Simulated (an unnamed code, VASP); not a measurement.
# TiTe2: VASP beside the unnamed code, part 2 of 2

Aim: how closely do two programs agree when they are given the same cell, functional and k mesh? The cell is taken from a series of runs on this material, whose earlier steps may have relaxed, scaled, displaced or heated it; both programs get it as it stands.

VASP 6.6.1 and the unnamed code.

So far: Set-up; VASP: zone-centre phonons, PBE.

## (3) the unnamed code: zone-centre phonons, PBE

Level of this step: the unnamed code beside VASP: Kohn-Sham DFT, plane waves, PBE (unnamed code).

The unnamed code runs on its PAW soft_1 files.

The same cell, functional, mesh and smearing now go to the unnamed code, which takes its cutoff from its data sets.

input.yaml

```yaml
crystal:
  lattice:
    - [3.7801021787, 0.0, 0.0]
    - [-1.8900510893, 3.2736645157, 0.0]
    - [0.0, 0.0, 6.7728417163]
  atoms:
    - { symbol: Ti, position: [0.0, 0.0, 0.0] }
    - { symbol: Te, position: [0.6666666667, 0.3333333333, 0.2541967521] }
    - { symbol: Te, position: [0.3333333333, 0.6666666667, 0.7458032479] }
kpoints:
  mp_grid: { grid: [6, 6, 3] }
hamiltonian:
  xc: pbe
  pseudopotentials: { kind: paw, paw: { folder: soft_1 } }
scf:
  occupations: { method: methfessel_paxton, width: 0.2 }
output:
  eigenvalues: true
phonons:
  method: dfpt
  qmesh: [2, 2, 1]
  temperatures: { t_max: 1000, t_step: 50 }
  qpath:
    path:
      - [[0.0, 0.0, 0.0], [0.5, 0.0, 0.0], [0.33333333, 0.33333333, 0.0], [0.0, 0.0, 0.0], [0.0, 0.0, 0.5], [0.5, 0.0, 0.5], [0.33333333, 0.33333333, 0.5], [0.0, 0.0, 0.5]]
      - [[0.5, 0.0, 0.5], [0.5, 0.0, 0.0]]
      - [[0.33333333, 0.33333333, 0.5], [0.33333333, 0.33333333, 0.0]]
    npoints: 10
  electrical_resistivity:
    mesh: [8, 8, 8]
    temperatures: [20.0, 50.0, 77.0, 100.0, 150.0, 200.0, 300.0, 400.0, 600.0, 800.0]
  superconductivity: { mesh: [8, 8, 8], eliashberg_equations: false }
  electron_occupations: "off"
```

The run is started by

```bash
$ dft run input.yaml --threads 4 --pin off --max-ram 12288MiB --backend cpu --events-out ev --progress --plain --runs-dir out
```

Numbers of over 12 decimals in the logs are rounded to 6 here.

Log:

```text
Engine: dft, aarch64-unknown-linux-gnu
Pseudopotentials: kind: paw
Pseudopotential: Ti, paw, valence charge 12, recommended cutoff 420 eV (normal), soft_1/Ti.paw
Pseudopotential: Te, paw, valence charge 16, recommended cutoff 420 eV (normal), soft_1/Te.paw
Functional definition: PBE
  parameter kappa = 0.804
  parameter beta = 0.066725
  exchange = pbe_x(kappa = kappa, mu = beta*pi^2/3)
  correlation = pbe_c(beta = beta)
Crystal: 3 atoms, lattice volume = 83.812 Å³
Basis set: ecut = 420 eV, 1619 PW (Γ), exchange–correlation on 54×54×96 points (8 copies of the dense FFT grid, shifted against one another)
Bands: 27, of which v1, the nominal top of the filled ones, is band 22 counted from 1 (21 counted from 0)
Symmetry: 12 space group operations
k-points: 17 of 108
Non-local potential: Ti, projectors of the file, l = 0: 3, l = 1: 2, l = 2: 3, l = 3: 1
Non-local potential: Te, projectors of the file, l = 0: 2, l = 1: 2, l = 2: 2, l = 3: 1
PAW form: soft (Blöchl's): semilocal exchange-correlation on the pseudo side does not see the compensation charge
PAW one-centre angular grid: Ti, 590 points (default); XC on 64 Gauss nodes
PAW one-centre angular grid: Te, 590 points (default); XC on 64 Gauss nodes
Initial density: superposition of atomic densities (chi_scale 0.1, normalization cell, long waves kept (reshape's long-wave potential 0.07 eV rms))
Initial wavefunctions: pseudopotential atomic-orbital guess
Functional: x = pbe(κ = 0.804, μ = 0.219515), c = pbe(β = 0.066725)
SCF iter   1: F=—  HF=-16464.831375 eV  |F-HF|=—  |Δ(HF+E_count)|=         —  Δρ=1.35e-1  dr2=4.44e1  ethr=3.10e-3  ⟨swp⟩=5.8  Hψ=1935  notcnv=0
preconditioner: auto → LDOS  [metal: Δε(μ)=0.071 eV  Ē_g=5.461 eV  σ=0.200 eV  W_gap=0.29  n_scr=22 (ndim 8)  ℏωp=16.2 eV  f_vac=0.010  D(μ)=3.36/eV (n_scr^D=34)  β→1.0]
SCF iter   2: F=—  HF=-16462.187910 eV  |F-HF|=—  |Δ(HF+E_count)|=    2.64e0  S|Δr|=    0.00e0  Δρ=4.99e-2  dr2=2.97e0  ethr=3.10e-3  ⟨swp⟩=4.8  Hψ=1232  notcnv=0  defer=2
SCF iter   3: F=—  HF=-16461.911165 eV  |F-HF|=—  |Δ(HF+E_count)|=   2.77e-1  S|Δr|=    0.00e0  Δρ=1.30e-2  dr2=4.26e-1  ethr=3.10e-3  ⟨swp⟩=2.8  Hψ=850  notcnv=0  defer=1
SCF iter   4: F=—  HF=-16461.873743 eV  |F-HF|=—  |Δ(HF+E_count)|=   3.74e-2  S|Δr|=    0.00e0  Δρ=6.39e-3  dr2=5.05e-2  ethr=9.67e-4  ⟨swp⟩=2.2  Hψ=724  notcnv=0  defer=1
SCF iter   5: F=—  HF=-16461.866796 eV  |F-HF|=—  |Δ(HF+E_count)|=   6.95e-3  S|Δr|=    0.00e0  Δρ=1.95e-3  dr2=5.45e-3  ethr=1.15e-4  ⟨swp⟩=2.2  Hψ=576  notcnv=0  defer=1
SCF iter   6: F=—  HF=-16461.866580 eV  |F-HF|=—  |Δ(HF+E_count)|=   2.16e-4  S|Δr|=    0.00e0  Δρ=2.23e-4  dr2=2.15e-5  ethr=1.24e-5  ⟨swp⟩=1.4  Hψ=472  notcnv=0  defer=1
SCF iter   7: F=—  HF=-16461.866592 eV  |F-HF|=—  |Δ(HF+E_count)|=   1.23e-5  S|Δr|=    0.00e0  Δρ=6.78e-5  dr2=6.69e-6  ethr=4.88e-8  ⟨swp⟩=2.1  Hψ=675  notcnv=0  defer=1
SCF iter   8: F=—  HF=-16461.866591 eV  |F-HF|=—  |Δ(HF+E_count)|=   8.78e-7  S|Δr|=    0.00e0  Δρ=1.76e-5  dr2=4.47e-7  ethr=1.52e-8  ⟨swp⟩=1.2  Hψ=461  notcnv=0  defer=1
SCF iter   9: F=—  HF=-16461.866593 eV  |F-HF|=—  |Δ(HF+E_count)|=   2.15e-6  S|Δr|=    0.00e0  Δρ=4.04e-6  dr2=2.02e-8  ethr=1.02e-9  ⟨swp⟩=1.7  Hψ=576  notcnv=0  defer=1
SCF iter  10: F=—  HF=-16461.866593 eV  |F-HF|=—  |Δ(HF+E_count)|=   1.50e-9  S|Δr|=    0.00e0  Δρ=5.71e-7  dr2=2.67e-10  ethr=4.59e-11  ⟨swp⟩=2.6  Hψ=770  notcnv=0  defer=1
SCF iter  11: F=—  HF=-16461.866593 eV  |F-HF|=—  |Δ(HF+E_count)|=  5.46e-11  S|Δr|=    0.00e0  Δρ=1.51e-7  dr2=3.25e-11  ethr=1.00e-12  ⟨swp⟩=2.2  Hψ=622  notcnv=0  defer=1
SCF iter  12: F=-16461.866593 eV  HF=-16461.866593 eV  |F-HF|=1.09e-11  |Δ(HF+E_count)|=    0.00e0  S|Δr|=    0.00e0  Δρ=4.18e-8  dr2=2.04e-12  ethr=1.00e-12  ⟨swp⟩=6.0  Hψ=1892  notcnv=0
SCF 1 converged in 12 iterations: F = -16461.866593 eV  dr2 = 2.04e-12
  greatest PAW one-centre occupation: 0.999 electrons in one spin orbital (limit 2), on the Ti atom at site 0 (counted from 0), in its partial waves of l = 0
phonons: the bands overlap, so this run is a metal and interpolates without the dipole-dipole term. If the crystal is really an insulator or semiconductor, its LO-TO splitting is missing
NSCF: frozen V_eff on 17 k-points
NSCF: frozen V_eff on 34 k-points
DFPT response loops at q = (0, 0, 0) (fractional): preconditioner auto → Kerker (q_TF=auto, 2.450 Å⁻¹) (partly filled bands, converged f_vac=0.023); β = 1.00, the filter's whole step (`scf.mixing.beta` (0.50) is not read by the response loops under this deck's `scf.mixing.preconditioner`; to damp them name `kerker` or `kerker_dos`, under which they read `scf.mixing.beta`, and type it under 1.00, their step now; both keys bind the ground state too); Broyden in place of MSR1
NSCF: frozen V_eff on 68 k-points
DFPT response loops at q = (0, -0.5, 0) (fractional): mixed as the last ones told, above
[...]
--- Band table (eV; the first three rows and the last of 17) ---
  k-point 0: bands = [... 18 lower, 7.9901, 9.7467, 9.9144, 9.9896, 9.9896, 10.6582, 10.6582, 12.7166, ... 1 higher]
  k-point 1: bands = [... 18 lower, 8.0223, 8.0223, 9.9849, 9.9849, 10.4573, 10.5035, 10.5035, 12.9311, ... 1 higher]
  k-point 2: bands = [... 18 lower, 8.0198, 8.3751, 9.3489, 9.5608, 9.8486, 10.6286, 10.9115, 12.1863, ... 1 higher]
  k-point 16: bands = [... 18 lower, 5.7774, 6.7369, 7.7057, 7.7057, 10.5789, 10.6789, 10.6789, 12.2094, ... 1 higher]
[...]
scattering by harmonic phonons alone, with no dipole-dipole term; scattering by other electrons, impurities, surfaces and spin disorder is left out, and so is spin–orbit coupling
  the resistivity is that of a variational response, whose dependence on the energy is improved iteratively
  at the Fermi level of each mesh (of a tensor a third of its trace):
           mesh   spin    states/(eV spin)  plasma energy (eV)         λ      λ_tr    ħω_log (meV)
          8×8×8                     2.6982              2.2598    0.6034    2.0254          12.925
          4×4×4                     0.6626              1.5575    0.1596    0.2422          14.561
  resistivity on the deck's mesh, µΩ·cm:
     T (K)       trace/3  mesh converged            xx            yy            zz    lowest order   relaxation time
     20.00     2.1077e-1              no     1.5463e-1     1.5463e-1     3.2306e-1       5.6863e-1         2.2592e-1
     50.00      8.0239e0              no      7.1481e0      7.1481e0      9.7754e0        1.2164e1          7.6848e0
     77.00      2.1501e1              no      1.9538e1      1.9538e1      2.5426e1        2.6714e1          2.0191e1
    100.00      3.3631e1              no      3.0448e1      3.0448e1      3.9999e1        3.8865e1          3.1481e1
    150.00      5.7541e1              no      5.1624e1      5.1624e1      6.9374e1        6.3187e1          5.3724e1
    200.00      7.8920e1              no      7.0551e1      7.0551e1      9.5660e1        8.5169e1          7.3572e1
    300.00      1.1597e2              no      1.0385e2      1.0385e2      1.4019e2        1.2470e2          1.0785e2
    400.00      1.4893e2              no      1.3399e2      1.3399e2      1.7881e2        1.6028e2          1.3836e2
    600.00      2.0372e2              no      1.8504e2      1.8504e2      2.4110e2        2.2288e2          1.8865e2
    800.00      2.4665e2              no      2.2592e2      2.2592e2      2.8810e2        2.7658e2          2.2793e2
  mean free path at 20 K (of a tensor a third of its trace): 3071 nm by what each carries, 2088 by the Fermi surface alone
  Hall coefficient in a weak field at 20 K (a third of the trace): 3.799e-11 m³/C (how far it moves between the two finest meshes is not known); by each state's relaxation time: -2.640e-11 m³/C; by a constant relaxation time: 3.736e-10 m³/C
  mean free path at 50 K (of a tensor a third of its trace): 84.6 nm by what each carries, 51.5 by the Fermi surface alone
  Hall coefficient in a weak field at 50 K (a third of the trace): 2.552e-10 m³/C (how far it moves between the two finest meshes is not known); by each state's relaxation time: 1.657e-10 m³/C; by a constant relaxation time: 3.754e-10 m³/C
  mean free path at 77 K (of a tensor a third of its trace): 29.4 nm by what each carries, 19.2 by the Fermi surface alone
  Hall coefficient in a weak field at 77 K (a third of the trace): 1.987e-10 m³/C (how far it moves between the two finest meshes is not known); by each state's relaxation time: 9.547e-11 m³/C; by a constant relaxation time: 3.766e-10 m³/C
  mean free path at 100 K (of a tensor a third of its trace): 17.8 nm by what each carries, 12.3 by the Fermi surface alone
  Hall coefficient in a weak field at 100 K (a third of the trace): 1.396e-10 m³/C (how far it moves between the two finest meshes is not known); by each state's relaxation time: 4.089e-11 m³/C; by a constant relaxation time: 3.776e-10 m³/C
  mean free path at 150 K (of a tensor a third of its trace): 9.93 nm by what each carries, 7.18 by the Fermi surface alone
  Hall coefficient in a weak field at 150 K (a third of the trace): 1.073e-10 m³/C (how far it moves between the two finest meshes is not known); by each state's relaxation time: 1.322e-11 m³/C; by a constant relaxation time: 3.797e-10 m³/C
  mean free path at 200 K (of a tensor a third of its trace): 7.18 nm by what each carries, 5.23 by the Fermi surface alone
  Hall coefficient in a weak field at 200 K (a third of the trace): 1.141e-10 m³/C (how far it moves between the two finest meshes is not known); by each state's relaxation time: 2.059e-11 m³/C; by a constant relaxation time: 3.827e-10 m³/C
  mean free path at 300 K (of a tensor a third of its trace): 4.97 nm by what each carries, 3.56 by the Fermi surface alone
  Hall coefficient in a weak field at 300 K (a third of the trace): 1.848e-10 m³/C (how far it moves between the two finest meshes is not known); by each state's relaxation time: 8.822e-11 m³/C; by a constant relaxation time: 3.930e-10 m³/C
  mean free path at 400 K (of a tensor a third of its trace): 3.94 nm by what each carries, 2.77 by the Fermi surface alone
  Hall coefficient in a weak field at 400 K (a third of the trace): 2.602e-10 m³/C (how far it moves between the two finest meshes is not known); by each state's relaxation time: 1.623e-10 m³/C; by a constant relaxation time: 4.082e-10 m³/C
  mean free path at 600 K (of a tensor a third of its trace): 3.04 nm by what each carries, 2.02 by the Fermi surface alone
  Hall coefficient in a weak field at 600 K (a third of the trace): 4.541e-10 m³/C (how far it moves between the two finest meshes is not known); by each state's relaxation time: 3.570e-10 m³/C; by a constant relaxation time: 4.485e-10 m³/C
  mean free path at 800 K (of a tensor a third of its trace): 2.63 nm by what each carries, 1.67 by the Fermi surface alone
  Hall coefficient in a weak field at 800 K (a third of the trace): 6.522e-10 m³/C (how far it moves between the two finest meshes is not known); by each state's relaxation time: 5.601e-10 m³/C; by a constant relaxation time: 4.952e-10 m³/C
  the resistivity times a path that all electrons share, by the Fermi surface of the deck's mesh alone (a third of the trace): 4.163e-15 Ω·m²
  not converged in the mesh (λ; λ_tr; the resistivity at 20 K by 48.87 %; the resistivity at 50 K by 6.59 %; the resistivity at 77 K by 15.43 %; the resistivity at 100 K by 18.17 %; the resistivity at 150 K by 19.12 %; the resistivity at 200 K by 16.46 %; the resistivity at 300 K by 13.35 %; the resistivity at 400 K by 9.50 %; the resistivity at 600 K by 11.75 %; the resistivity at 800 K by 19.91 %): between neighbou [...]
  vibrations of 4 cells: unjudged by the run; compare a larger repeat
  the changes of the potential over all sites missed a rigid shift's by 0.00 % (the site terms' by 0.01 %)
  between the force constants' wavevectors the phonons are obtained by Fourier interpolation alone: phonons.electron_occupations is off
[the section on superconductivity is kept apart]
```

Elapsed: 55 s, on 4 threads of Arm Neoverse V1, shared host; peak memory 0.95 GiB.

The column dr2 measures how far the density is from self-consistency, as an energy; F and HF (Harris–Foulkes) agree once it is small.

## (4) Side by side

Known differences besides the potentials themselves: VASP's run holds the zone centre alone; the data sets hold 44 valence electrons in the unnamed code (on its PAW soft_1 files) and 24 in VASP; the cutoff is 420 eV in the unnamed code and 500 eV in VASP. Total energies have different zeros and are not compared.

Compared:

| quantity | unnamed code | VASP | difference |
| --- | --- | --- | --- |
| optical mode 1 to 2 (cm⁻¹) | 94.2 | 94.3 | -0.06 % |
| optical mode 3 (cm⁻¹) | 134.9 | 135.0 | -0.10 % |
| optical mode 4 to 5 (cm⁻¹) | 170.1 | 171.8 | -1.03 % |
| optical mode 6 (cm⁻¹) | 263.4 | 265.4 | -0.73 % |

Modes are paired by rising frequency, not by their patterns, so a pair may set unlike modes beside each other; they are those without the splitting of longitudinal modes.

## (5) Outcome

* r.m.s. difference of the optical zone-centre modes, each program's sorted by frequency (zone-centre phonons, PBE): 1.3 cm⁻¹
* difference in optical mode 4 to 5 (zone-centre phonons, PBE): -1.0 %

What this shows: The r.m.s. difference of the optical zone-centre modes, each program's sorted by frequency is 1.3 cm⁻¹ (zone-centre phonons, PBE). The data sets hold unlike numbers of valence electrons (44 in the unnamed code and 24 in VASP), so part of the differences may come from the potentials. Among the rows given in per cent, the largest difference of the zone-centre phonons, PBE pair is in optical mode 4 to 5, -1.0 %. How closely two codes agree says nothing of how well the functional describes the real material.

[Lines on the potential files, build, host, timing and source positions are cut from VASP's logs without a mark.]

[Logs are printed without paths, hosts, clocks, repeated set-up lines and the standing remarks that a program may print on its own settings, such as how far it seeks lower states.]

[Hosts, paths, dates, database ids (printed as entryN), source tags and the programs' standing remarks are cut or masked in the printed files.]

[VASP runs that did not converge can be left out without a line of their own.]
